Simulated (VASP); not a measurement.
# YRh2 (Fd-3m) in VASP: notebook

The runs below take YRh2 through single point, with r2SCAN.

All numbers are computed with VASP 6.6.1; they aren't measurements. Logs are shortened: lines on timing, memory, paths and dates and some standing lists are left out, and cuts for length are marked.

### Step 1. The cell of the first run

It takes space group Fd-3m (No. 227, cubic). Conventional cell: a = 7.185 Å, b = 7.185 Å, c = 7.185 Å, α = 90.00°, β = 90.00°, γ = 90.00°. Within 3.9 Å of Y (site symmetry -43m) lie 12 Rh at 2.98 Å and 4 Y at 3.11 Å. Rh (site symmetry -3m) has 6 Rh at 2.54 Å and 6 Y at 2.98 Å within 3.4 Å.

### Step 2. Single point, r2SCAN (15.46 Å³/atom)

The input, POSCAR:

```
YRh2
1.0
    0.0000000000      3.5926066088      3.5926066088
    3.5926066088      0.0000000000      3.5926066088
    3.5926066088      3.5926066088      0.0000000000
Y Rh
2 4
Direct
    0.0000000000      0.0000000000      0.0000000000
    0.2500000000      0.2500000000      0.2500000000
    0.6250000000      0.6250000000      0.6250000000
    0.1250000000      0.6250000000      0.6250000000
    0.6250000000      0.6250000000      0.1250000000
    0.6250000000      0.1250000000      0.6250000000
```

The input, INCAR.step1:

```
PREC = Accurate
ENCUT = 520
ISMEAR = 0
SIGMA = 0.1
LREAL = F
LASPH = T
NELM = 100
NBANDS = 50
GGA = PE
ALGO = Normal
EDIFF = 1E-4
LWAVE = T
LCHARG = F
```

The input, INCAR.step2:

```
PREC = Accurate
ENCUT = 520
EDIFF = 1E-6
ISMEAR = 0
SIGMA = 0.1
LREAL = F
LASPH = T
NELM = 100
ALGO = Normal
ISIF = 2
LWAVE = F
LCHARG = T
METAGGA = R2SCAN
LMIXTAU = T
LELF = T
LVHAR = T
NBANDS = 50
ISTART = 1
```

The input, KPOINTS:

```
regular mesh
0
Gamma
  8 8 8
```

Potentials or basis: VASP PAW PBE potentials, release 64 (Y_sv, Rh_pv).

On the command line:

```console
$ cat potpaw_PBE.64/Y_sv/POTCAR potpaw_PBE.64/Rh_pv/POTCAR > POTCAR
$ cp INCAR.step1 INCAR
$ mpirun -np 1 vasp_std > vasp.out
$ cp INCAR.step2 INCAR
$ mpirun -np 1 vasp_std > vasp.out
```

OUTCAR:

```text
PREC = Accurate
   ENCUT = 520
   EDIFF = 1E-6
   ISMEAR = 0
   LREAL = F
   LASPH = T
   NELM = 100
   ISIF = 2
   METAGGA = R2SCAN
   ISTART = 1

 ion  position               nearest neighbor table
   1  0.000  0.000  0.000-   3 2.98   5 2.98   6 2.98   3 2.98   4 2.98   5 2.98   3 2.98   4 2.98
                             6 2.98   4 2.98   5 2.98   6 2.98   2 3.11   2 3.11   2 3.11   2 3.11
   2  0.250  0.250  0.250-   4 2.98   5 2.98   6 2.98   3 2.98   4 2.98   6 2.98   3 2.98   4 2.98
                             5 2.98   3 2.98   5 2.98   6 2.98   1 3.11   1 3.11   1 3.11   1 3.11
   3  0.625  0.625  0.625-   4 2.54   5 2.54   6 2.54   5 2.54   6 2.54   4 2.54   1 2.98   2 2.98
                             1 2.98   2 2.98   1 2.98   2 2.98
   4  0.125  0.625  0.625-   3 2.54   5 2.54   6 2.54   3 2.54   5 2.54   6 2.54   2 2.98   1 2.98
                             1 2.98   2 2.98   2 2.98   1 2.98
   5  0.625  0.625  0.125-   3 2.54   3 2.54   4 2.54   6 2.54   6 2.54   4 2.54   1 2.98   2 2.98
                             1 2.98   2 2.98   1 2.98   2 2.98
   6  0.625  0.125  0.625-   3 2.54   5 2.54   3 2.54   4 2.54   5 2.54   4 2.54   2 2.98   1 2.98
                             2 2.98   2 2.98   1 2.98   1 2.98

  LATTYP: Found a face centered cubic cell.
 ALAT       =     7.1852132176

  Lattice vectors:

 A1 = (   0.0000000000,   3.5926066088,   3.5926066088)
 A2 = (   3.5926066088,   0.0000000000,   3.5926066088)
 A3 = (   3.5926066088,   3.5926066088,   0.0000000000)

Analysis of symmetry for initial positions (statically):
=====================================================================
 Subroutine PRICEL returns:
 Original cell was already a primitive cell.

 Routine SETGRP: Setting up the symmetry group for a
 face centered cubic supercell.

 Subroutine GETGRP returns: Found 48 space group operations
 (whereof 24 operations were pure point group operations)
 out of a pool of 48 trial point group operations.

The static configuration has the point symmetry T_d .
 The point group associated with its full space group is O_h .

Analysis of symmetry for dynamics (positions and initial velocities):
=====================================================================
 Subroutine PRICEL returns:
 Original cell was already a primitive cell.

 Routine SETGRP: Setting up the symmetry group for a
 face centered cubic supercell.

 Subroutine GETGRP returns: Found 48 space group operations
 (whereof 24 operations were pure point group operations)
 out of a pool of 48 trial point group operations.

The dynamic configuration has the point symmetry T_d .
 The point group associated with its full space group is O_h .

 Subroutine INISYM returns: Found 48 space group operations
 (whereof 24 operations are pure point group operations),
 and found     1 'primitive' translations

----------------------------------------------------------------------------------------

                                     Primitive cell

  volume of cell :      92.7383

  direct lattice vectors                    reciprocal lattice vectors
     0.000000000  3.592606609  3.592606609    -0.139174715  0.139174715  0.139174715
     3.592606609  0.000000000  3.592606609     0.139174715 -0.139174715  0.139174715
     3.592606609  3.592606609  0.000000000     0.139174715  0.139174715 -0.139174715

  length of vectors
     5.080712990  5.080712990  5.080712990     0.241057677  0.241057677  0.241057677

  position of ions in fractional coordinates (direct lattice)
     0.000000000  0.000000000  0.000000000
     0.250000000  0.250000000  0.250000000
     0.625000000  0.625000000  0.625000000
     0.125000000  0.625000000  0.625000000
     0.625000000  0.625000000  0.125000000
     0.625000000  0.125000000  0.625000000

  ion indices of the primitive-cell ions
   primitive index   ion index
                 1           1
                 2           2
                 3           3
                 4           4
                 5           5
                 6           6

----------------------------------------------------------------------------------------

 KPOINTS: regular mesh

Automatic generation of k-mesh.
 Grid dimensions read from file:
 generate k-points for:    8    8    8

 Generating k-lattice:

  Cartesian coordinates                     Fractional coordinates (reciprocal lattice)
    -0.017396839  0.017396839  0.017396839     0.125000000  0.000000000  0.000000000
     0.017396839 -0.017396839  0.017396839     0.000000000  0.125000000  0.000000000
     0.017396839  0.017396839 -0.017396839     0.000000000  0.000000000  0.125000000

  Length of vectors
     0.030132210  0.030132210  0.030132210

  Shift w.r.t. Gamma in fractional coordinates (k-lattice)
     0.000000000  0.000000000  0.000000000

 Subroutine IBZKPT returns following result:
 ===========================================

 Found     29 irreducible k-points:

 Following reciprocal coordinates:
            Coordinates               Weight
  0.000000  0.000000  0.000000      1.000000
  0.125000  0.000000  0.000000      8.000000
  0.250000  0.000000  0.000000      8.000000
  0.375000  0.000000  0.000000      8.000000
  0.500000  0.000000  0.000000      4.000000
  0.125000  0.125000  0.000000      6.000000
[... 16 lines left out ...]
  0.500000  0.250000  0.125000     48.000000
 -0.375000  0.250000  0.125000     24.000000
 [... further k-points ...]
   k-points           NKPTS =     29   k-points in BZ     NKDIM =     29   number of bands    NBANDS=     50
   number of dos      NEDOS =    301   number of ions     NIONS =      6
   total plane-waves  NPLWV =  64000
   dimension x,y,z NGX =    40 NGY =   40 NGZ =   40
   dimension x,y,z NGXF=    80 NGYF=   80 NGZF=   80
   ions per type =               2   4
   NGX,Y,Z   is equivalent  to a cutoff of  13.09, 13.09, 13.09 a.u.
   NGXF,Y,Z  is equivalent  to a cutoff of  26.18, 26.18, 26.18 a.u.
 SYSTEM =  unknown system
   PREC   = accura    normal or accurate (medium, high low for compatibility)
   ISTART =      1    job   : 0-new  1-cont  2-samecut
   ICHARG =      0    charge: 1-file 2-atom 10-const
   ISPIN  =      1    spin polarized calculation?
   LNONCOLLINEAR =      F non collinear calculations
   LSORBIT =      F    spin-orbit coupling
   LASPH  =      T    aspherical Exc in radial PAW
   ENCUT  =  520.0 eV  38.22 Ry    6.18 a.u.   9.45  9.45  9.45*2*pi/ulx,y,z
   NELM   =    100;   NELMIN=  2; NELMDL=  0     # of ELM steps
   EDIFF  = 0.1E-05   stopping-criterion for ELM
   LREAL  =      F    real-space projection
   EDIFFG = 0.1E-04   stopping-criterion for IOM
   NSW    =      0    number of steps for IOM
   IBRION =     -1    ionic relax: 0-MD 1-quasi-New 2-CG
   NFREE  =      0    steps in history (QN), initial steepest desc. (CG)
   ISIF   =      2    stress and relaxation
   ISYM   =      2    0-nonsym 1-usesym 2-fastsym
   POTIM  = 0.5000    time-step for ionic-motion
   TEBEG  =    0.0;   TEEND  =   0.0 temperature during run
   PSTRESS=    0.0 pullay stress
   NELECT =      82.0000    total number of electrons
   NUPDOWN=      -1.0000    fix difference up-down
   EMIN   =  10.00;   EMAX   =-10.00  energy-range for DOS
   EFERMI =   0.00;   METHOD = LEGACY
   ISMEAR =     0;   SIGMA  =   0.10  broadening in eV -4-tet -1-fermi 0-gaus
   EFERMI_NEDOS =   21; number of points for ismear=-14 and -15
   IALGO  =     38    algorithm
   IMIX   =      4    mixing-type and parameters
     AMIX     =   0.40;   BMIX     =  1.00
     AMIX_MAG =   1.60;   BMIX_MAG =  1.00
  volume/ion in A,a.u.               =      15.46       104.30
  Fermi-wavevector in a.u.,A,eV,Ry     =   1.571302  2.969331 33.592667  2.468991
  Thomas-Fermi vector in A             =   2.672907
   LORBIT       =      0    0 simple, 1 ext, 2 COOP (PROOUT), +10 PAW based schemes
   METAGGA = R2SCAN    functional components
   LHFCALC =     F    Hartree Fock is set to
   AEXX    =    0.0000 exact exchange contribution
   IVDW    =     0    specifies the selected vdW correction
   LEPSILON=     F    determine dielectric tensor
   LRPA    =     F    only Hartree local field effects (RPA)
 non-spin polarized calculation
 Gauss-broadening in eV      SIGMA  =   0.10
  energy-cutoff  :      520.00
  volume of cell :       92.74
 maximum number of plane-waves:      2533
 NGX is ok and might be reduce to    40
   NGX = 19   NGY = 19   NGZ = 19

 number of electron      82.0000005 magnetization

 Free energy of the ion-electron system (eV)
  ---------------------------------------------------
  ext. energy  EPLUGINS =         0.00000000
  ---------------------------------------------------
  free energy    TOTEN  =      -140.80590947 eV

  energy without entropy =     -140.79827904  energy(sigma->0) =     -140.80209426

 E-fermi :   9.7806     XC(G=0): -14.1066

 val. band max:        9.7342799572   @ k =   0.3750   0.2500   0.1250
 cond. band min:       9.8788261664   @ k =   0.2500   0.1250   0.0000
 fundamental gap:      0.1445462091
 Fermi energy:         9.7805558451

 k-point     1 :       0.0000    0.0000    0.0000
  band No.  band energies     occupation
      1     -38.9311      2.00000
      2     -38.3372      2.00000
      3     -38.3372      2.00000
      4     -38.3372      2.00000
      5     -38.1427      2.00000
      6     -38.1427      2.00000
[... 42 lines left out ...]
     49      12.7783      0.00000
     50      12.7783      0.00000

 k-point     2 :       0.1250    0.0000    0.0000
  band No.  band energies     occupation
      1     -38.9037      2.00000
      2     -38.3311      2.00000
      3     -38.3246      2.00000
      4     -38.3246      2.00000
      5     -38.1362      2.00000
      6     -38.1362      2.00000
[... 42 lines left out ...]
     49      12.6816      0.00000
     50      13.7391      0.00000

 k-point     3 :       0.2500    0.0000    0.0000
  band No.  band energies     occupation
      1     -38.8330      2.00000
      2     -38.3079      2.00000
      3     -38.2948      2.00000
      4     -38.2948      2.00000
      5     -38.1118      2.00000
      6     -38.1118      2.00000
[... 1102 lines left out ...]
     49      12.9945      0.00000
     50      14.6100      0.00000

 k-point    24 :      -0.3750    0.2500    0.1250
  band No.  band energies     occupation
      1     -38.6451      2.00000
      2     -38.3212      2.00000
      3     -38.2014      2.00000
      4     -38.1878      2.00000
      5     -38.1157      2.00000
      6     -38.0071      2.00000
[... 42 lines left out ...]
     49      13.3546      0.00000
     50      13.8423      0.00000

 [... further k-points ...]

------------------------ aborting loop because EDIFF is reached ----------------------------------------

  FORCE on cell =-STRESS in cart. coord.  units (eV):
  Direction    XX          YY          ZZ          XY          YZ          ZX
  --------------------------------------------------------------------------------------
  -------------------------------------------------------------------------------------
  Total       16.9920774     16.9920774     16.9920774      0.0000000     -0.0000000      0.0000000
  in kB      293.5608054    293.5608054    293.5608054      0.0000000     -0.0000000      0.0000000
  external PRESSURE =     293.5608054 kB  Pullay stress =       0.0000000 kB

 VOLUME and BASIS-vectors are now :
 -----------------------------------------------------------------------------
  energy-cutoff  :      520.00
  volume of cell :       92.74
      direct lattice vectors                 reciprocal lattice vectors
     0.000000000  3.592606609  3.592606609    -0.139174715  0.139174715  0.139174715
     3.592606609  0.000000000  3.592606609     0.139174715 -0.139174715  0.139174715
     3.592606609  3.592606609  0.000000000     0.139174715  0.139174715 -0.139174715

 POSITION                                       TOTAL-FORCE (eV/Angst)
 -----------------------------------------------------------------------------------
      0.00000      0.00000      0.00000        -0.000000     -0.000000     -0.000000
      1.79630      1.79630      1.79630         0.000000      0.000000      0.000000
      4.49076      4.49076      4.49076         0.000000      0.000000     -0.000000
      4.49076      2.69445      2.69445         0.000000      0.000000     -0.000000
      2.69445      2.69445      4.49076         0.000000      0.000000     -0.000000
      2.69445      4.49076      2.69445         0.000000     -0.000000     -0.000000
 -----------------------------------------------------------------------------------
    total drift:                                0.000000      0.000000      0.000000

  FREE ENERGIE OF THE ION-ELECTRON SYSTEM (eV)
  ---------------------------------------------------
  free  energy   TOTEN  =      -140.8059094678 eV

  energy  without entropy=     -140.7982790447  energy(sigma->0) =     -140.80209426
```

It took 20 min on 1 thread of Oxide Virtual Turin-like, shared host; peak memory 0.3 GiB.

What came out:

| Quantity | Value |
| --- | --- |
| Free energy | -140.8059 eV |
| Pressure | 29.4 GPa |
| Band gap on the k mesh | zero (bands 41 and 42 overlap by 1.29 eV) |

Caveat: the cell stands under pressure; the PAW data sets were made with another functional, which shifts forces and pressure a little.

### Step 3. Single point, r2SCAN (15.98 Å³/atom)

This run uses another cell than the first one, of 15.98 Å³/atom.

Edit POSCAR of step 2 so:

```diff
@@ -2,5 +2,5 @@
 1.0
-    0.0000000000      3.5926066088      3.5926066088
-    3.5926066088      0.0000000000      3.5926066088
-    3.5926066088      3.5926066088      0.0000000000
+    0.0000000000      3.6329763542      3.6329763542
+    3.6329763542      0.0000000000      3.6329763542
+    3.6329763542      3.6329763542      0.0000000000
 Y Rh
```

The input, INCAR.step1:

```
PREC = Accurate
ENCUT = 520
ISMEAR = 0
SIGMA = 0.1
LREAL = False
LASPH = True
NELM = 100
NBANDS = 50
GGA = PE
ALGO = Normal
EDIFF = 1E-4
LWAVE = True
LCHARG = False
```

The input, INCAR.step2:

```
PREC = Accurate
ENCUT = 520
EDIFF = 1E-6
ISMEAR = 0
SIGMA = 0.1
LREAL = False
LASPH = True
NELM = 100
ALGO = Normal
ISIF = 2
LWAVE = False
LCHARG = False
METAGGA = R2SCAN
LMIXTAU = True
NBANDS = 50
ISTART = 1
```

The input, KPOINTS:

```
Automatic mesh
0
Gamma
  8 8 8
```

Potentials or basis: VASP PAW PBE potentials, release 64 (Y_sv, Rh_pv).

On the command line:

```console
$ cat potpaw_PBE.64/Y_sv/POTCAR potpaw_PBE.64/Rh_pv/POTCAR > POTCAR
$ cp INCAR.step1 INCAR
$ mpirun -np 1 vasp_std > vasp.out
$ cp INCAR.step2 INCAR
$ mpirun -np 1 vasp_std > vasp.out
```

Run time: 21 min. Hardware: 1 thread of Oxide Virtual Turin-like, shared host; peak memory 0.31 GiB.

The run converged. Its results:

| Property | Result |
| --- | --- |
| Free energy | -141.2930 eV |
| Pressure | 20.2 GPa |
| Band gap on the k mesh | zero (bands 41 and 42 overlap by 1.23 eV) |

Levels at points of the mesh, in eV from the Fermi level:
```
           k point  band 38  band 39  band 40  band 41  band 42  band 43  band 44  band 45
(0.00, 0.00, 0.00)    -0.89    -0.67    -0.67     0.48     0.48     0.48     1.76     1.76
(0.50, 0.00, 0.00)    -1.02    -1.02    -0.53    -0.53     1.26     1.26     1.76     1.98
(0.50, 0.50, 0.00)    -2.11    -0.81    -0.81    -0.75    -0.75     0.79     0.79     2.61
```

Caveat: the cell stands under pressure; the PAW data sets were made with another functional, which shifts forces and pressure a little.

(Part 1 of 2 ends here.)

The gap in the log of VASP goes by the Fermi energy; the results here count the filled bands.